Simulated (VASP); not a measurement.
# NiAgF3 (Pm-3m) in VASP: single point with PBEsol+U

Aim: the single point of NiAgF3 with PBEsol+U.

Program: VASP 6.6.1. These are calculated values, not measurements. Logs are shortened: lines on timing, memory, paths and dates and some standing lists are left out, and cuts for length are marked.

### 1 The cell of the first run

Symmetry: Pm-3m, No. 221, cubic system. Conventional cell: a = 4.004 Å, b = 4.004 Å, c = 4.004 Å, α = 90.00°, β = 90.00°, γ = 90.00°. Ni (site symmetry m-3m) has 6 F at 2.00 Å within 2.7 Å. Within 3.7 Å of Ag (site symmetry m-3m) lie 12 F at 2.83 Å and 8 Ni at 3.47 Å. F (site symmetry 4/mmm) has 2 Ni at 2.00 Å within 2.7 Å.

### 2 Single point, PBEsol+U, collinear spin, ferromagnetic start

File INCAR:

```
SYSTEM = NiAgF3
ALGO     = Normal         ! electronic algorithm
EDIFF    = 1E-6           ! SCF threshold, eV
ENCUT    = 700            ! plane-wave cutoff, eV
GGA      = PS             ! functional
GGA_COMPAT= .FALSE.      
ISIF     = 2              ! what is computed and relaxed
ISMEAR   = 0              ! smearing method
ISPIN    = 2              ! spin polarisation
LASPH    = .TRUE.         ! aspherical terms in the spheres
LCHARG   = .FALSE.        ! write CHGCAR
LDAU     = .TRUE.         ! DFT+U
LDAUJ    = 0 0 0        
LDAUL    = 2 -1 -1        ! shell
LDAUPRINT= 1            
LDAUTYPE = 2            
LDAUU    = 2 0 0          ! U, eV
LMAXMIX  = 4              ! l up to which the mixer works
LORBIT   = 11             ! projections on sites
LREAL    = .FALSE.        ! projectors in reciprocal space
LWAVE    = .FALSE.        ! write WAVECAR
MAGMOM   = 1 0 0 0 0      ! initial moments
NBANDS   = 41             ! bands
NELM     = 200            ! most SCF steps
PREC     = Accurate       ! precision mode
SIGMA    = 0.1            ! smearing width, eV
```

File KPOINTS:

```
k-points
0
G
  6 6 6
  0 0 0
```

File POSCAR:

```
NiAgF3
1.0
    4.0039540000      0.0000000000      0.0000000000
    0.0000000000      4.0039540000      0.0000000000
    0.0000000000      0.0000000000      4.0039540000
Ni Ag F
1 1 3
Direct
    0.0000000000      0.0000000000      0.0000000000
    0.5000000000      0.5000000000      0.5000000000
    0.5000000000      0.0000000000      0.0000000000
    0.0000000000      0.5000000000      0.0000000000
    0.0000000000      0.0000000000      0.5000000000
```

Potentials or basis: VASP PAW PBE potentials, release 64 (Ni_sv_GW, Ag_sv_GW, F).

Command:

```sh
$ cat potpaw_PBE.64/Ni_sv_GW/POTCAR potpaw_PBE.64/Ag_sv_GW/POTCAR potpaw_PBE.64/F/POTCAR > POTCAR
$ mpirun -np 1 vasp_std > vasp.out
```

OUTCAR:

```text
SYSTEM = NiAgF3
   EDIFF = 1E-6
   ENCUT = 700
   GGA = PS
   ISIF = 2
   ISMEAR = 0
   ISPIN = 2
   LASPH = .TRUE.
   LORBIT = 11
   LREAL = .FALSE.
   NELM = 200
   PREC = Accurate

 ion  position               nearest neighbor table
   1  0.000  0.000  0.000-   3 2.00   4 2.00   5 2.00   5 2.00   4 2.00   3 2.00
   2  0.500  0.500  0.500-
   3  0.500  0.000  0.000-   1 2.00   1 2.00
   4  0.000  0.500  0.000-   1 2.00   1 2.00
   5  0.000  0.000  0.500-   1 2.00   1 2.00

  LATTYP: Found a simple cubic cell.
 ALAT       =     4.0039540000

  Lattice vectors:

 A1 = (   4.0039540000,   0.0000000000,   0.0000000000)
 A2 = (   0.0000000000,   4.0039540000,   0.0000000000)
 A3 = (   0.0000000000,   0.0000000000,   4.0039540000)

Analysis of symmetry for initial positions (statically):
=====================================================================
 Subroutine PRICEL returns:
 Original cell was already a primitive cell.

 Routine SETGRP: Setting up the symmetry group for a
 simple cubic supercell.

 Subroutine GETGRP returns: Found 48 space group operations
 (whereof 48 operations were pure point group operations)
 out of a pool of 48 trial point group operations.

The static configuration has the point symmetry O_h .

Analysis of symmetry for dynamics (positions and initial velocities):
=====================================================================
 Subroutine PRICEL returns:
 Original cell was already a primitive cell.

 Routine SETGRP: Setting up the symmetry group for a
 simple cubic supercell.

 Subroutine GETGRP returns: Found 48 space group operations
 (whereof 48 operations were pure point group operations)
 out of a pool of 48 trial point group operations.

The dynamic configuration has the point symmetry O_h .

Analysis of structural, dynamic, and magnetic symmetry:
=====================================================================
 Subroutine PRICEL returns:
 Original cell was already a primitive cell.

 Routine SETGRP: Setting up the symmetry group for a
 simple cubic supercell.

 Subroutine GETGRP returns: Found 48 space group operations
 (whereof 48 operations were pure point group operations)
 out of a pool of 48 trial point group operations.

The overall configuration has the point symmetry O_h .

 Subroutine INISYM returns: Found 48 space group operations
 (whereof 48 operations are pure point group operations),
 and found     1 'primitive' translations

----------------------------------------------------------------------------------------

                                     Primitive cell

  volume of cell :      64.1900

  direct lattice vectors                    reciprocal lattice vectors
     4.003954000  0.000000000  0.000000000     0.249753119  0.000000000  0.000000000
     0.000000000  4.003954000  0.000000000     0.000000000  0.249753119  0.000000000
     0.000000000  0.000000000  4.003954000     0.000000000  0.000000000  0.249753119

  length of vectors
     4.003954000  4.003954000  4.003954000     0.249753119  0.249753119  0.249753119

  position of ions in fractional coordinates (direct lattice)
     0.000000000  0.000000000  0.000000000
     0.500000000  0.500000000  0.500000000
     0.500000000  0.000000000  0.000000000
     0.000000000  0.500000000  0.000000000
     0.000000000  0.000000000  0.500000000

  ion indices of the primitive-cell ions
   primitive index   ion index
[... 88 lines left out ...]
   EFERMI_NEDOS =   21; number of points for ismear=-14 and -15
   IALGO  =     38    algorithm
   IMIX   =      4    mixing-type and parameters
     AMIX     =   0.40;   BMIX     =  1.00
     AMIX_MAG =   1.60;   BMIX_MAG =  1.00
  volume/ion in A,a.u.               =      12.84        86.64
  Fermi-wavevector in a.u.,A,eV,Ry     =   1.582687  2.990845 34.081216  2.504899
  Thomas-Fermi vector in A             =   2.682572
   LORBIT       =     11    0 simple, 1 ext, 2 COOP (PROOUT), +10 PAW based schemes
 LDA+U is selected, type is set to LDAUTYPE =  2
   angular momentum for each species LDAUL =     2   -1   -1
   U (eV)           for each species LDAUU =   2.0  0.0  0.0
   J (eV)           for each species LDAUJ =   0.0  0.0  0.0
   GGA     = PS    functional components
   LHFCALC =     F    Hartree Fock is set to
   AEXX    =    0.0000 exact exchange contribution
   IVDW    =     0    specifies the selected vdW correction
   LEPSILON=     F    determine dielectric tensor
   LRPA    =     F    only Hartree local field effects (RPA)
 spin polarized calculation
 Gauss-broadening in eV      SIGMA  =   0.10
  energy-cutoff  :      700.00
  volume of cell :       64.19
 maximum number of plane-waves:      2730
 NGX is ok and might be reduce to    36
   NGX = 17   NGY = 17   NGZ = 17

atom =   1  type =  1  l = 2

 onsite density matrix

spin component  1

  0.9364  0.0000  0.0000 -0.0000  0.0000
  0.0000  0.9364 -0.0000 -0.0000 -0.0000
  0.0000 -0.0000  0.9684  0.0000 -0.0000
 -0.0000 -0.0000  0.0000  0.9364  0.0000
  0.0000 -0.0000 -0.0000  0.0000  0.9684

spin component  2

  0.9284 -0.0000 -0.0000 -0.0000 -0.0000
 -0.0000  0.9284  0.0000 -0.0000 -0.0000
 -0.0000  0.0000  0.1009 -0.0000 -0.0000
 -0.0000 -0.0000 -0.0000  0.9284  0.0000
 -0.0000 -0.0000 -0.0000  0.0000  0.1009

 occupancies and eigenvectors

  o =  0.1009  v =  0.0000  0.0000  0.0000  0.0000  0.0000  0.0000  0.0000  0.1599  0.0000 -0.9871      0.0000  0.0000  0.0000  0.0000  0.0000  0.0000  0.0000  0.0000  0.0000  0.0000
  o =  0.1009  v =  0.0000  0.0000  0.0000  0.0000  0.0000  0.0000  0.0000 -0.9871  0.0000 -0.1599      0.0000  0.0000  0.0000  0.0000  0.0000  0.0000  0.0000  0.0000  0.0000  0.0000
  o =  0.9284  v =  0.0000  0.0000  0.0000  0.0000  0.0000  0.0000 -0.4569 -0.0000 -0.8895  0.0000      0.0000  0.0000  0.0000  0.0000  0.0000  0.0000  0.0000  0.0000  0.0000  0.0000
  o =  0.9284  v =  0.0000  0.0000  0.0000  0.0000  0.0000  0.0000 -0.8895 -0.0000  0.4569 -0.0000      0.0000  0.0000  0.0000  0.0000  0.0000  0.0000  0.0000  0.0000  0.0000  0.0000
  o =  0.9284  v =  0.0000  0.0000  0.0000  0.0000  0.0000  1.0000  0.0000  0.0000  0.0000  0.0000      0.0000  0.0000  0.0000  0.0000  0.0000  0.0000  0.0000  0.0000  0.0000  0.0000
  o =  0.9364  v =  0.0000 -0.3570  0.0000 -0.9341 -0.0000  0.0000  0.0000  0.0000  0.0000  0.0000      0.0000  0.0000  0.0000  0.0000  0.0000  0.0000  0.0000  0.0000  0.0000  0.0000
  o =  0.9364  v =  1.0000  0.0000  0.0000  0.0000  0.0000  0.0000  0.0000  0.0000  0.0000  0.0000      0.0000  0.0000  0.0000  0.0000  0.0000  0.0000  0.0000  0.0000  0.0000  0.0000
  o =  0.9364  v =  0.0000 -0.9341  0.0000  0.3570  0.0000  0.0000  0.0000  0.0000  0.0000  0.0000      0.0000  0.0000  0.0000  0.0000  0.0000  0.0000  0.0000  0.0000  0.0000  0.0000
  o =  0.9684  v =  0.0000 -0.0000 -0.7893 -0.0000  0.6140  0.0000  0.0000  0.0000  0.0000  0.0000      0.0000  0.0000  0.0000  0.0000  0.0000  0.0000  0.0000  0.0000  0.0000  0.0000
  o =  0.9684  v =  0.0000  0.0000  0.6140 -0.0000  0.7893  0.0000  0.0000  0.0000  0.0000  0.0000      0.0000  0.0000  0.0000  0.0000  0.0000  0.0000  0.0000  0.0000  0.0000  0.0000

 number of electron      57.9999972 magnetization       2.0001496

 Free energy of the ion-electron system (eV)
  ---------------------------------------------------
  ext. energy  EPLUGINS =         0.00000000
  ---------------------------------------------------
  free energy    TOTEN  =       -19.77719815 eV

  energy without entropy =      -19.77719815  energy(sigma->0) =      -19.77719815

 E-fermi :   2.3063     XC(G=0): -11.0050

 val. band max:        1.8781537392   @ k =   0.5000   0.5000   0.5000
 cond. band min:       2.7040417467   @ k =   0.0000   0.0000   0.0000
 fundamental gap:      0.8258880075
 Fermi energy:         2.3063073781

 spin component 1

 k-point     1 :       0.0000    0.0000    0.0000
  band No.  band energies     occupation
      1    -101.5552      1.00000
      2     -87.1305      1.00000
      3     -62.0808      1.00000
      4     -62.0808      1.00000
      5     -62.0808      1.00000
      6     -50.6953      1.00000
[... 869 lines left out ...]
     40      23.3145      0.00000
     41      23.3455      0.00000
 Fermi energy:         2.3063073781

 spin component 2

 k-point     1 :       0.0000    0.0000    0.0000
  band No.  band energies     occupation
      1     -99.3286      1.00000
      2     -87.1301      1.00000
      3     -59.9055      1.00000
      4     -59.9055      1.00000
      5     -59.9055      1.00000
      6     -50.6949      1.00000
[... 869 lines left out ...]
     40      23.3421      0.00000
     41      23.4261      0.00000

------------------------ aborting loop because EDIFF is reached ----------------------------------------

  FORCE on cell =-STRESS in cart. coord.  units (eV):
  Direction    XX          YY          ZZ          XY          YZ          ZX
  --------------------------------------------------------------------------------------
  -------------------------------------------------------------------------------------
  Total       -1.8842199     -1.8842199     -1.8842199      0.0000000      0.0000000     -0.0000000
  in kB      -47.0299938    -47.0299938    -47.0299938      0.0000000      0.0000000     -0.0000000
  external PRESSURE =     -47.0299938 kB  Pullay stress =       0.0000000 kB

 VOLUME and BASIS-vectors are now :
 -----------------------------------------------------------------------------
  energy-cutoff  :      700.00
  volume of cell :       64.19
      direct lattice vectors                 reciprocal lattice vectors
     4.003954000  0.000000000  0.000000000     0.249753119  0.000000000  0.000000000
     0.000000000  4.003954000  0.000000000     0.000000000  0.249753119  0.000000000
     0.000000000  0.000000000  4.003954000     0.000000000  0.000000000  0.249753119

 POSITION                                       TOTAL-FORCE (eV/Angst)
 -----------------------------------------------------------------------------------
      0.00000      0.00000      0.00000         0.000000      0.000000      0.000000
      2.00198      2.00198      2.00198         0.000000      0.000000      0.000000
      2.00198      0.00000      0.00000         0.000000      0.000000      0.000000
      0.00000      2.00198      0.00000         0.000000      0.000000      0.000000
      0.00000      0.00000      2.00198         0.000000      0.000000      0.000000
 -----------------------------------------------------------------------------------
    total drift:                                0.000000      0.000000      0.000000

  FREE ENERGIE OF THE ION-ELECTRON SYSTEM (eV)
  ---------------------------------------------------
  free  energy   TOTEN  =       -19.7771981453 eV

  energy  without entropy=      -19.7771981453  energy(sigma->0) =      -19.77719815

 total charge

# of ion       s       p       d       f       tot
--------------------------------------------------
    1        2.131   6.199   7.707   0.011  16.049
    2        2.032   5.972   8.730   0.002  16.735
    3        1.728   4.326   0.000   0.000   6.054
    4        1.728   4.326   0.000   0.000   6.054
    5        1.728   4.326   0.000   0.000   6.054
--------------------------------------------------
tot          9.346  25.151  16.437   0.013  50.946

 magnetization (x)

# of ion       s       p       d       f       tot
--------------------------------------------------
    1        0.009   0.012   1.757   0.001   1.779
    2       -0.000  -0.000   0.001  -0.000   0.000
    3        0.006   0.060   0.000   0.000   0.066
    4        0.006   0.060   0.000   0.000   0.066
    5        0.006   0.060   0.000   0.000   0.066
--------------------------------------------------
tot          0.027   0.190   1.757   0.001   1.975
```

Run time: 4 min. Hardware: 1 thread of Intel Xeon Platinum 8259CL at 2.50GHz (Skylake/Cascade Lake), shared host; peak memory 0.35 GiB.

Results:

| Property | Result |
| --- | --- |
| Free energy | -19.7772 eV |
| Pressure | -4.7 GPa |
| Band gap on the k mesh | 0.83 eV (least direct gap 1.80 eV) |
| Net moment | 2.00 μB per cell |
| Site moments | Ni +1.78; Ag +0.00; F +0.07 μB |
| Valence electrons inside the program's atomic spheres | Ni 16.05; Ag 16.73; F 6.05 |

Levels at points of the mesh, in eV from the valence-band top:
Spin up:
| k point | band 28 | band 29 | band 30 | band 31 | band 32 | band 33 |
| --- | --- | --- | --- | --- | --- | --- |
| (0.00, 0.00, 0.00) | -1.43 | -1.43 | -1.43 | 0.83 | 7.34 | 10.99 |
| (0.50, 0.00, 0.00) | -1.15 | -0.99 | -0.99 | 3.68 | 5.34 | 9.91 |
| (0.50, 0.50, 0.00) | -0.89 | -0.89 | 0.00 | 4.53 | 7.09 | 7.09 |
| (0.50, 0.50, 0.50) | -1.28 | 0.00 | 0.00 | 3.83 | 9.00 | 9.00 |
Spin down:
```csv
k point,band 26,band 27,band 28,band 29,band 30,band 31
"(0.00, 0.00, 0.00)",-0.97,-0.97,-0.97,0.86,1.85,1.86
"(0.50, 0.00, 0.00)",-0.98,-0.46,-0.46,1.86,2.50,3.71
"(0.50, 0.50, 0.00)",-0.40,-0.40,-0.19,2.15,3.65,4.55
"(0.50, 0.50, 0.50)",-0.24,-0.24,-0.24,3.65,3.65,3.82
```

Eigenvalues of the final occupation matrices:
```csv
site,spin,trace,eigenvalues
site 1 d,1,4.75,0.94 0.94 0.94 0.97 0.97
site 1 d,2,2.99,0.10 0.10 0.93 0.93 0.93
```

Caveat: the cell stands under tension; the PAW data sets were made with another functional, which shifts forces and pressure a little; a cell with one magnetic atom can't hold antiferromagnetic order, which such compounds often take.
